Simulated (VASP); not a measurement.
# BiPt (P6_3/mmc) in VASP: single point with r2SCAN

Aim: the single point of BiPt with r2SCAN.

Everything below comes from runs of VASP 6.6.1. Logs are shortened: lines on timing, memory, paths and dates and some standing lists are left out, and cuts for length are marked.

**1. The cell of the first run**

The structure is hexagonal, space group P6_3/mmc (No. 194). The conventional cell has a = 4.325 Å, b = 4.325 Å, c = 5.503 Å, α = 90.00°, β = 90.00°, γ = 120.00°. Within 3.6 Å of Pt (site symmetry -3m) lie 2 Pt at 2.75 Å and 6 Bi at 2.85 Å. Bi (site symmetry -6m2) has 6 Pt at 2.85 Å and 6 Bi at 3.72 Å within 3.8 Å.

**2. Single point, r2SCAN**

POSCAR reads:

```
BiPt
1.0
    4.3253780000      0.0000000000      0.0000000000
   -2.1626890000      3.7458880000      0.0000000000
    0.0000000000      0.0000000000      5.5032040000
Pt Bi
2 2
Direct
    0.0000000000      0.0000000000      0.0000000000
    0.0000000000      0.0000000000      0.5000000000
    0.3333300000      0.6666700000      0.2500000000
    0.6666600000      0.3333300000      0.7500000000
```

INCAR.step1 reads:

```
ALGO = Normal ; EDIFF = 1E-4
ENCUT = 520 ; GGA = PE
ISMEAR = -1 ; LASPH = T
LCHARG = F ; LREAL = F
LWAVE = T ; NBANDS = 33
NELM = 80 ; PREC = Accurate
SIGMA = 0.1
```

INCAR.step2 reads:

```
ALGO = Normal ; EDIFF = 1E-7
ENCUT = 520 ; ISIF = 2
ISMEAR = -1 ; ISTART = 1
LASPH = T ; LCHARG = F
LMIXTAU = T ; LREAL = F
LWAVE = F ; METAGGA = R2SCAN
NBANDS = 33 ; NELM = 80
PREC = Accurate ; SIGMA = 0.1
```

KPOINTS reads:

```
k-points
0
Gamma
  9 9 6
```

Potentials or basis: VASP PAW PBE potentials, release 64 (Pt, Bi_d).

Run with:

```sh
cat potpaw_PBE.64/Pt/POTCAR potpaw_PBE.64/Bi_d/POTCAR > POTCAR
cp INCAR.step1 INCAR
mpirun -np 1 vasp_std > vasp.out
cp INCAR.step2 INCAR
mpirun -np 1 vasp_std > vasp.out
```

OUTCAR:

```text
EDIFF = 1E-7
   ENCUT = 520
   ISIF = 2
   ISMEAR = -1
   ISTART = 1
   LASPH = T
   LREAL = F
   METAGGA = R2SCAN
   NELM = 80
   PREC = Accurate

 ion  position               nearest neighbor table
   1  0.000  0.000  0.000-   2 2.75   2 2.75   3 2.85   4 2.85   4 2.85   3 2.85   4 2.85   3 2.85

   2  0.000  0.000  0.500-   1 2.75   1 2.75   3 2.85   4 2.85   4 2.85   3 2.85   4 2.85   3 2.85

   3  0.333  0.667  0.250-   1 2.85   2 2.85   1 2.85   2 2.85   1 2.85   2 2.85   4 3.72   4 3.72
                             4 3.72   4 3.72   4 3.72   4 3.72
   4  0.667  0.333  0.750-   1 2.85   2 2.85   1 2.85   2 2.85   1 2.85   2 2.85   3 3.72   3 3.72
                             3 3.72   3 3.72   3 3.72   3 3.72

  LATTYP: Found a hexagonal cell.
 ALAT       =     4.3253780000
 C/A-ratio  =     1.2723059118

  Lattice vectors:

 A1 = (   4.3253780000,   0.0000000000,   0.0000000000)
 A2 = (  -2.1626890000,   3.7458880000,   0.0000000000)
 A3 = (   0.0000000000,   0.0000000000,   5.5032040000)

Analysis of symmetry for initial positions (statically):
=====================================================================
 Subroutine PRICEL returns:
 Original cell was already a primitive cell.

 Routine SETGRP: Setting up the symmetry group for a
 hexagonal supercell.

 Subroutine GETGRP returns: Found  4 space group operations
 (whereof  2 operations were pure point group operations)
 out of a pool of 24 trial point group operations.

The static configuration has the point symmetry C_2 .
 The point group associated with its full space group is C_2v.

Analysis of symmetry for dynamics (positions and initial velocities):
=====================================================================
 Subroutine PRICEL returns:
 Original cell was already a primitive cell.

 Routine SETGRP: Setting up the symmetry group for a
 hexagonal supercell.

 Subroutine GETGRP returns: Found  4 space group operations
 (whereof  2 operations were pure point group operations)
 out of a pool of 24 trial point group operations.

The dynamic configuration has the point symmetry C_2 .
 The point group associated with its full space group is C_2v.

 Subroutine INISYM returns: Found  4 space group operations
 (whereof  2 operations are pure point group operations),
 and found     1 'primitive' translations

[... 94 lines left out ...]
   LSORBIT =      F    spin-orbit coupling
   LASPH  =      T    aspherical Exc in radial PAW
   ENCUT  =  520.0 eV  38.22 Ry    6.18 a.u.   8.04  8.04 10.23*2*pi/ulx,y,z
   NELM   =     80;   NELMIN=  2; NELMDL=  0     # of ELM steps
   EDIFF  = 0.1E-06   stopping-criterion for ELM
   LREAL  =      F    real-space projection
   EDIFFG = 0.1E-05   stopping-criterion for IOM
   NSW    =      0    number of steps for IOM
   IBRION =     -1    ionic relax: 0-MD 1-quasi-New 2-CG
   NFREE  =      0    steps in history (QN), initial steepest desc. (CG)
   ISIF   =      2    stress and relaxation
   ISYM   =      2    0-nonsym 1-usesym 2-fastsym
   POTIM  = 0.5000    time-step for ionic-motion
   TEBEG  =    0.0;   TEEND  =   0.0 temperature during run
   PSTRESS=    0.0 pullay stress
   NELECT =      50.0000    total number of electrons
   NUPDOWN=      -1.0000    fix difference up-down
   EMIN   =  10.00;   EMAX   =-10.00  energy-range for DOS
   EFERMI =   0.00;   METHOD = LEGACY
   ISMEAR =    -1;   SIGMA  =   0.10  broadening in eV -4-tet -1-fermi 0-gaus
   EFERMI_NEDOS =   21; number of points for ismear=-14 and -15
   IALGO  =     38    algorithm
   IMIX   =      4    mixing-type and parameters
     AMIX     =   0.40;   BMIX     =  1.00
     AMIX_MAG =   1.60;   BMIX_MAG =  1.00
  volume/ion in A,a.u.               =      22.29       150.43
  Fermi-wavevector in a.u.,A,eV,Ry     =   1.349999  2.551128 24.796569  1.822496
  Thomas-Fermi vector in A             =   2.477539
   LORBIT       =      0    0 simple, 1 ext, 2 COOP (PROOUT), +10 PAW based schemes
   METAGGA = R2SCAN    functional components
   LHFCALC =     F    Hartree Fock is set to
   AEXX    =    0.0000 exact exchange contribution
   IVDW    =     0    specifies the selected vdW correction
   LEPSILON=     F    determine dielectric tensor
   LRPA    =     F    only Hartree local field effects (RPA)
 non-spin polarized calculation
  energy-cutoff  :      520.00
  volume of cell :       89.17
 maximum number of plane-waves:      2421
   NGX = 17   NGY = 17   NGZ = 21

 number of electron      50.0000002 magnetization

 Free energy of the ion-electron system (eV)
  ---------------------------------------------------
  ext. energy  EPLUGINS =         0.00000000
  ---------------------------------------------------
  free energy    TOTEN  =      -221.09427564 eV

  energy without entropy =     -221.03160356  energy(sigma->0) =     -221.06293960

 E-fermi :   9.3011     XC(G=0): -12.3412

 val. band max:        9.2819903874   @ k =   0.0000   0.3333   0.3333
 cond. band min:       9.3170642083   @ k =   0.3333   0.0000   0.3333
 fundamental gap:      0.0350738209
 Fermi energy:         9.3011158924

 k-point     1 :       0.0000    0.0000    0.0000
  band No.  band energies     occupation
      1     -14.4699      2.00000
      2     -14.4699      2.00000
      3     -14.4225      2.00000
      4     -14.4225      2.00000
      5     -14.4183      2.00000
      6     -14.4118      2.00000
[... 853 lines left out ...]
     32      17.4989      0.00000
     33      19.1567      0.00000

 [... further k-points ...]

------------------------ aborting loop because EDIFF is reached ----------------------------------------

  FORCE on cell =-STRESS in cart. coord.  units (eV):
  Direction    XX          YY          ZZ          XY          YZ          ZX
  --------------------------------------------------------------------------------------
  -------------------------------------------------------------------------------------
  Total        2.4487111      2.4483914      2.3653480      0.0000000      0.0000000      0.0000000
  in kB       44.0000998     43.9943550     42.5021760      0.0000000      0.0000000      0.0000000
  external PRESSURE =      43.4988769 kB  Pullay stress =       0.0000000 kB

 VOLUME and BASIS-vectors are now :
 -----------------------------------------------------------------------------
  energy-cutoff  :      520.00
  volume of cell :       89.17
      direct lattice vectors                 reciprocal lattice vectors
     4.325378000  0.000000000  0.000000000     0.231193667  0.133479698  0.000000000
    -2.162689000  3.745888000  0.000000000     0.000000000  0.266959397  0.000000000
     0.000000000  0.000000000  5.503204000     0.000000000  0.000000000  0.181712326

 POSITION                                       TOTAL-FORCE (eV/Angst)
 -----------------------------------------------------------------------------------
      0.00000      0.00000      0.00000        -0.000135     -0.000000     -0.000000
      0.00000      0.00000      2.75160        -0.000135     -0.000000     -0.000000
     -0.00002      2.49727      1.37580         0.000135     -0.000098     -0.000000
      2.16267      1.24862      4.12740         0.000135      0.000098      0.000000
 -----------------------------------------------------------------------------------
    total drift:                                0.000002      0.000000     -0.000000

  FREE ENERGIE OF THE ION-ELECTRON SYSTEM (eV)
  ---------------------------------------------------
  free  energy   TOTEN  =      -221.0942756383 eV

  energy  without entropy=     -221.0316035611  energy(sigma->0) =     -221.06293960
```

OUTCAR.step1:

```text
EDIFF = 1E-4
   ENCUT = 520
   GGA = PE
   ISMEAR = -1
   LASPH = T
[... 1097 lines left out ...]
      0.00000      0.00000      0.00000        -0.000129      0.000000     -0.000000
      0.00000      0.00000      2.75160        -0.000129      0.000000     -0.000000
     -0.00002      2.49727      1.37580         0.000129     -0.000107     -0.000000
      2.16267      1.24862      4.12740         0.000129      0.000107      0.000000
 -----------------------------------------------------------------------------------
    total drift:                               -0.000057      0.000000     -0.000000

  FREE ENERGIE OF THE ION-ELECTRON SYSTEM (eV)
  ---------------------------------------------------
  free  energy   TOTEN  =       -20.9672468607 eV

  energy  without entropy=      -20.9005587627  energy(sigma->0) =      -20.93390281
```

It took 6.5 min on 1 thread of Intel Xeon Platinum 8559C (Emerald Rapids), shared host; peak memory 0.39 GiB.

What came out:

```
Free energy            : -221.0943 eV
Pressure               : 4.3 GPa
Band gap on the k mesh : zero (bands 25 and 26 overlap by 4.20 eV)
```

Caveat: the cell stands under pressure; the PAW data sets were made with another functional, which shifts forces and pressure a little; spin-orbit coupling is left out, which moves the levels of the heavy elements.

The gap in the log of VASP goes by the Fermi energy; the results here count the filled bands.